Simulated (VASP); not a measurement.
# LiIn (P1) in VASP: single point with r2SCAN

Aim: the single point of LiIn with r2SCAN.

Program: VASP 6.6.1. These are calculated values, not measurements. Logs are shortened: lines on timing, memory, paths and dates and some standing lists are left out, and cuts for length are marked.

### 1 The cell of the first run

The typed cell holds 4 atoms: a = 4.798 Å, b = 4.798 Å, c = 4.798 Å, α = 60.00°, β = 60.00°, γ = 60.00°.

### 2 Single point, r2SCAN

POSCAR reads:

```
LiIn
1.0
    0.0000000000      3.3930000000      3.3930000000
    3.3930000000      0.0000000000      3.3930000000
    3.3930000000      3.3930000000      0.0000000000
Li In
2 2
Direct
    0.5151710875      0.4606921603      0.5383977306
    0.7913432066      0.6807169172      0.8014496021
   -0.0051327734     -0.0013785735      0.0040257884
    0.2517167698      0.2579422340      0.2405434719
```

INCAR.step1 reads:

```
SYSTEM = LiIn
PREC = Accurate
ENCUT = 520
ISMEAR = -1
SIGMA = 0.08
LREAL = .False.
LASPH = .True.
NELM = 60
NBANDS = 24
GGA = PE
ALGO = Normal
EDIFF = 1E-4
LWAVE = .True.
LCHARG = .False.
```

INCAR.step2 reads:

```
SYSTEM = LiIn
PREC = Accurate
ENCUT = 520
EDIFF = 1E-6
ISMEAR = -1
SIGMA = 0.08
LREAL = .False.
LASPH = .True.
NELM = 60
ALGO = Normal
ISIF = 2
LWAVE = .False.
LCHARG = .False.
METAGGA = R2SCAN
LMIXTAU = .True.
NBANDS = 24
ISTART = 1
```

KPOINTS reads:

```
Automatic mesh
0
Gamma
  5 5 5
  0 0 0
```

Potentials or basis: VASP PAW PBE potentials, release 64 (Li_sv, In_d).

Started as:

```sh
cat potpaw_PBE.64/Li_sv/POTCAR potpaw_PBE.64/In_d/POTCAR > POTCAR
cp INCAR.step1 INCAR
mpirun -np 1 vasp_std > vasp.out
cp INCAR.step2 INCAR
mpirun -np 1 vasp_std > vasp.out
```

OUTCAR:

```text
SYSTEM = LiIn
   PREC = Accurate
   ENCUT = 520
   EDIFF = 1E-6
   ISMEAR = -1
   LREAL = .False.
   LASPH = .True.
   NELM = 60
   ISIF = 2
   METAGGA = R2SCAN
   ISTART = 1

 ion  position               nearest neighbor table
   1  0.515  0.461  0.538-   4 2.75   4 2.89   4 3.00   4 3.13   3 3.21
   2  0.791  0.681  0.801-   3 2.68   3 2.85   4 3.06   3 3.13   3 3.14   4 3.28
   3  0.995  0.999  0.004-   2 2.68   2 2.85   4 2.90   4 2.91   4 2.95   4 2.99   2 3.13   2 3.14
                             1 3.21
   4  0.252  0.258  0.241-   1 2.75   1 2.89   3 2.90   3 2.91   3 2.95   3 2.99   1 3.00   2 3.06
                             1 3.13   2 3.28

  LATTYP: Found a face centered cubic cell.
 ALAT       =     6.7860000000

  Lattice vectors:

 A1 = (   0.0000000000,   3.3930000000,   3.3930000000)
 A2 = (   3.3930000000,   0.0000000000,   3.3930000000)
 A3 = (   3.3930000000,   3.3930000000,   0.0000000000)

Analysis of symmetry for initial positions (statically):
=====================================================================
 Subroutine PRICEL returns:
 Original cell was already a primitive cell.

 Routine SETGRP: Setting up the symmetry group for a
 face centered cubic supercell.

 Subroutine GETGRP returns: Found  1 space group operations
 (whereof  1 operations were pure point group operations)
 out of a pool of 48 trial point group operations.

The static configuration has the point symmetry C_1 .

Analysis of symmetry for dynamics (positions and initial velocities):
=====================================================================
 Subroutine PRICEL returns:
 Original cell was already a primitive cell.

 Routine SETGRP: Setting up the symmetry group for a
 face centered cubic supercell.

 Subroutine GETGRP returns: Found  1 space group operations
 (whereof  1 operations were pure point group operations)
 out of a pool of 48 trial point group operations.

The dynamic configuration has the point symmetry C_1 .

 Subroutine INISYM returns: Found  1 space group operations
 (whereof  1 operations are pure point group operations),
 and found     1 'primitive' translations

----------------------------------------------------------------------------------------

                                     Primitive cell

  volume of cell :      78.1235

  direct lattice vectors                    reciprocal lattice vectors
     0.000000000  3.393000000  3.393000000    -0.147362216  0.147362216  0.147362216
     3.393000000  0.000000000  3.393000000     0.147362216 -0.147362216  0.147362216
     3.393000000  3.393000000  0.000000000     0.147362216  0.147362216 -0.147362216

  length of vectors
     4.798426617  4.798426617  4.798426617     0.255238846  0.255238846  0.255238846

  position of ions in fractional coordinates (direct lattice)
     0.515171088  0.460692160  0.538397731
     0.791343207  0.680716917  0.801449602
     0.994867227  0.998621427  0.004025788
     0.251716770  0.257942234  0.240543472

  ion indices of the primitive-cell ions
   primitive index   ion index
                 1           1
                 2           2
                 3           3
                 4           4

----------------------------------------------------------------------------------------

 KPOINTS: Automatic mesh

Automatic generation of k-mesh.
 Grid dimensions read from file:
 generate k-points for:    5    5    5

 Generating k-lattice:

  Cartesian coordinates                     Fractional coordinates (reciprocal lattice)
    -0.029472443  0.029472443  0.029472443     0.200000000  0.000000000  0.000000000
     0.029472443 -0.029472443  0.029472443     0.000000000  0.200000000  0.000000000
     0.029472443  0.029472443 -0.029472443     0.000000000  0.000000000  0.200000000

  Length of vectors
     0.051047769  0.051047769  0.051047769

  Shift w.r.t. Gamma in fractional coordinates (k-lattice)
     0.000000000  0.000000000  0.000000000

 Subroutine IBZKPT returns following result:
 ===========================================

 Found     63 irreducible k-points:

 Following reciprocal coordinates:
            Coordinates               Weight
  0.000000  0.000000  0.000000      1.000000
  0.200000  0.000000  0.000000      2.000000
  0.000000  0.200000  0.000000      2.000000
  0.000000  0.000000  0.200000      2.000000
  0.200000  0.200000  0.200000      2.000000
  0.400000  0.000000  0.000000      2.000000
[... 16 lines left out ...]
  0.200000  0.400000  0.400000      2.000000
  0.400000  0.000000  0.200000      2.000000
 [... further k-points ...]
   k-points           NKPTS =     63   k-points in BZ     NKDIM =     63   number of bands    NBANDS=     24
   number of dos      NEDOS =    301   number of ions     NIONS =      4
   total plane-waves  NPLWV =  46656
   dimension x,y,z NGX =    36 NGY =   36 NGZ =   36
   dimension x,y,z NGXF=    72 NGYF=   72 NGZF=   72
   ions per type =               2   2
   NGX,Y,Z   is equivalent  to a cutoff of  12.47, 12.47, 12.47 a.u.
   NGXF,Y,Z  is equivalent  to a cutoff of  24.95, 24.95, 24.95 a.u.
 SYSTEM =  LiIn
   PREC   = accura    normal or accurate (medium, high low for compatibility)
   ISTART =      1    job   : 0-new  1-cont  2-samecut
   ICHARG =      0    charge: 1-file 2-atom 10-const
   ISPIN  =      1    spin polarized calculation?
   LNONCOLLINEAR =      F non collinear calculations
   LSORBIT =      F    spin-orbit coupling
   LASPH  =      T    aspherical Exc in radial PAW
   ENCUT  =  520.0 eV  38.22 Ry    6.18 a.u.   8.92  8.92  8.92*2*pi/ulx,y,z
   NELM   =     60;   NELMIN=  2; NELMDL=  0     # of ELM steps
   EDIFF  = 0.1E-05   stopping-criterion for ELM
   LREAL  =      F    real-space projection
[... 7 lines left out ...]
   TEBEG  =    0.0;   TEEND  =   0.0 temperature during run
   PSTRESS=    0.0 pullay stress
   NELECT =      32.0000    total number of electrons
   NUPDOWN=      -1.0000    fix difference up-down
   EMIN   =  10.00;   EMAX   =-10.00  energy-range for DOS
   EFERMI =   0.00;   METHOD = LEGACY
   ISMEAR =    -1;   SIGMA  =   0.08  broadening in eV -4-tet -1-fermi 0-gaus
   EFERMI_NEDOS =   21; number of points for ismear=-14 and -15
   IALGO  =     38    algorithm
   IMIX   =      4    mixing-type and parameters
     AMIX     =   0.40;   BMIX     =  1.00
     AMIX_MAG =   1.60;   BMIX_MAG =  1.00
  volume/ion in A,a.u.               =      19.53       131.80
  Fermi-wavevector in a.u.,A,eV,Ry     =   1.215806  2.297540 20.111919  1.478184
  Thomas-Fermi vector in A             =   2.351181
   LORBIT       =      0    0 simple, 1 ext, 2 COOP (PROOUT), +10 PAW based schemes
   METAGGA = R2SCAN    functional components
   LHFCALC =     F    Hartree Fock is set to
   AEXX    =    0.0000 exact exchange contribution
   IVDW    =     0    specifies the selected vdW correction
   LEPSILON=     F    determine dielectric tensor
   LRPA    =     F    only Hartree local field effects (RPA)
 non-spin polarized calculation
  energy-cutoff  :      520.00
  volume of cell :       78.12
 maximum number of plane-waves:      2115
   NGX = 17   NGY = 17   NGZ = 17

 number of electron      32.0000000 magnetization

 Free energy of the ion-electron system (eV)
  ---------------------------------------------------
  ext. energy  EPLUGINS =         0.00000000
  ---------------------------------------------------
  free energy    TOTEN  =       -51.22374296 eV

  energy without entropy =      -51.21152685  energy(sigma->0) =      -51.21763491

 E-fermi :   6.5544     XC(G=0): -10.1929

 val. band max:        6.2049536143   @ k =   0.2000   0.0000   0.0000
 cond. band min:       6.6046061897   @ k =   0.4000   0.4000   0.0000
 fundamental gap:      0.3996525754
 Fermi energy:         6.5544429096

 k-point     1 :       0.0000    0.0000    0.0000
  band No.  band energies     occupation
      1     -42.9229      2.00000
      2     -42.8992      2.00000
      3      -9.3378      2.00000
      4      -9.3221      2.00000
      5      -9.3035      2.00000
      6      -9.2675      2.00000
[... 16 lines left out ...]
     23      10.6700      0.00000
     24      11.2375      0.00000

 k-point     2 :       0.2000    0.0000    0.0000
  band No.  band energies     occupation
      1     -42.9217      2.00000
      2     -42.9004      2.00000
      3      -9.3684      2.00000
      4      -9.3420      2.00000
      5      -9.3170      2.00000
      6      -9.2187      2.00000
[... 16 lines left out ...]
     23      11.0919      0.00000
     24      12.7937      0.00000

 k-point     3 :       0.0000    0.2000    0.0000
  band No.  band energies     occupation
      1     -42.9222      2.00000
      2     -42.8999      2.00000
      3      -9.3619      2.00000
      4      -9.3436      2.00000
      5      -9.3307      2.00000
      6      -9.2157      2.00000
[... 16 lines left out ...]
     23      11.0765      0.00000
     24      12.8630      0.00000

 k-point     4 :       0.0000    0.0000    0.2000
  band No.  band energies     occupation
      1     -42.9218      2.00000
      2     -42.9003      2.00000
      3      -9.3604      2.00000
      4      -9.3441      2.00000
      5      -9.2865      2.00000
      6      -9.2316      2.00000
[... 16 lines left out ...]
     23      11.0841      0.00000
     24      12.8224      0.00000

 k-point     5 :       0.2000    0.2000    0.2000
  band No.  band energies     occupation
      1     -42.9220      2.00000
      2     -42.9001      2.00000
      3      -9.3673      2.00000
      4      -9.3419      2.00000
      5      -9.3015      2.00000
      6      -9.2260      2.00000
[... 16 lines left out ...]
     23      11.0978      0.00000
     24      12.8211      0.00000

 k-point     6 :       0.4000    0.0000    0.0000
  band No.  band energies     occupation
      1     -42.9193      2.00000
      2     -42.9027      2.00000
      3      -9.3846      2.00000
      4      -9.3492      2.00000
      5      -9.3170      2.00000
      6      -9.1932      2.00000
[... 16 lines left out ...]
     23      13.3570      0.00000
     24      15.8030      0.00000
[... 379 lines left out ...]
 k-point    21 :       0.0000    0.2000    0.4000
  band No.  band energies     occupation
      1     -42.9197      2.00000
      2     -42.9024      2.00000
      3      -9.4021      2.00000
      4      -9.3570      2.00000
      5      -9.2683      2.00000
      6      -9.1773      2.00000
[... 16 lines left out ...]
     23      13.6972      0.00000
     24      15.4298      0.00000

 k-point    22 :      -0.2000    0.2000   -0.2000
  band No.  band energies     occupation
      1     -42.9205      2.00000
      2     -42.9016      2.00000
      3      -9.3996      2.00000
      4      -9.3584      2.00000
      5      -9.3174      2.00000
      6      -9.1687      2.00000
[... 16 lines left out ...]
     23      13.6929      0.00000
     24      15.4205      0.00000

 k-point    23 :       0.2000    0.4000    0.4000
  band No.  band energies     occupation
      1     -42.9202      2.00000
      2     -42.9019      2.00000
      3      -9.4034      2.00000
      4      -9.3583      2.00000
      5      -9.2890      2.00000
      6      -9.1730      2.00000
[... 16 lines left out ...]
     23      13.6897      0.00000
     24      15.3646      0.00000

 k-point    24 :       0.4000    0.0000    0.2000
  band No.  band energies     occupation
      1     -42.9198      2.00000
      2     -42.9023      2.00000
      3      -9.3876      2.00000
      4      -9.3680      2.00000
      5      -9.3190      2.00000
      6      -9.1710      2.00000
[... 16 lines left out ...]
     23      13.6560      0.00000
     24      15.5698      0.00000

 [... further k-points ...]

------------------------ aborting loop because EDIFF is reached ----------------------------------------

  FORCE on cell =-STRESS in cart. coord.  units (eV):
  Direction    XX          YY          ZZ          XY          YZ          ZX
  --------------------------------------------------------------------------------------
  -------------------------------------------------------------------------------------
  Total        0.3248831      0.5228856      0.3133379     -0.2323558     -0.2495686      0.0889223
  in kB        6.6627898     10.7234789      6.4260177     -4.7652157     -5.1182206      1.8236431
  external PRESSURE =       7.9374288 kB  Pullay stress =       0.0000000 kB

 VOLUME and BASIS-vectors are now :
 -----------------------------------------------------------------------------
  energy-cutoff  :      520.00
  volume of cell :       78.12
      direct lattice vectors                 reciprocal lattice vectors
     0.000000000  3.393000000  3.393000000    -0.147362216  0.147362216  0.147362216
     3.393000000  0.000000000  3.393000000     0.147362216 -0.147362216  0.147362216
     3.393000000  3.393000000  0.000000000     0.147362216  0.147362216 -0.147362216

 POSITION                                       TOTAL-FORCE (eV/Angst)
 -----------------------------------------------------------------------------------
      3.38991      3.57476      3.31110        -0.115079     -0.119266      0.118456
      5.02899      5.40435      4.99470         0.148603     -0.401373      0.157459
      3.40198      3.38924      6.76391        -0.182526      0.208648      0.041299
      1.69136      1.67024      1.72927         0.149003      0.311991     -0.317215
 -----------------------------------------------------------------------------------
    total drift:                               -0.041029     -0.035426      0.062145

  FREE ENERGIE OF THE ION-ELECTRON SYSTEM (eV)
  ---------------------------------------------------
  free  energy   TOTEN  =       -51.2237429605 eV

  energy  without entropy=      -51.2115268531  energy(sigma->0) =      -51.21763491
```

Wall time 11 min (1 thread of Intel Xeon 8259CL, shared host); peak memory 0.28 GiB.

Results:

* Free energy: -51.2237 eV
* Largest force: 0.469 eV/Å
* Band gap on the k mesh: zero (band 16 reaches 7.21 eV, above the bottom of band 17 at 6.60 eV)

Forces on the atoms (eV/Å):
```
Li  -0.115 -0.119  0.118
Li   0.149 -0.401  0.157
In  -0.183  0.209  0.041
In   0.149  0.312 -0.317
```

Caveat: the cutoff is under 1.25 times the usual one of these potentials, so pressure, stress and relaxed cells hold a basis-set (Pulay) error; the PAW data sets were made with another functional, which shifts forces and pressure a little; spin-orbit coupling is left out, which moves the levels of the heavy elements.
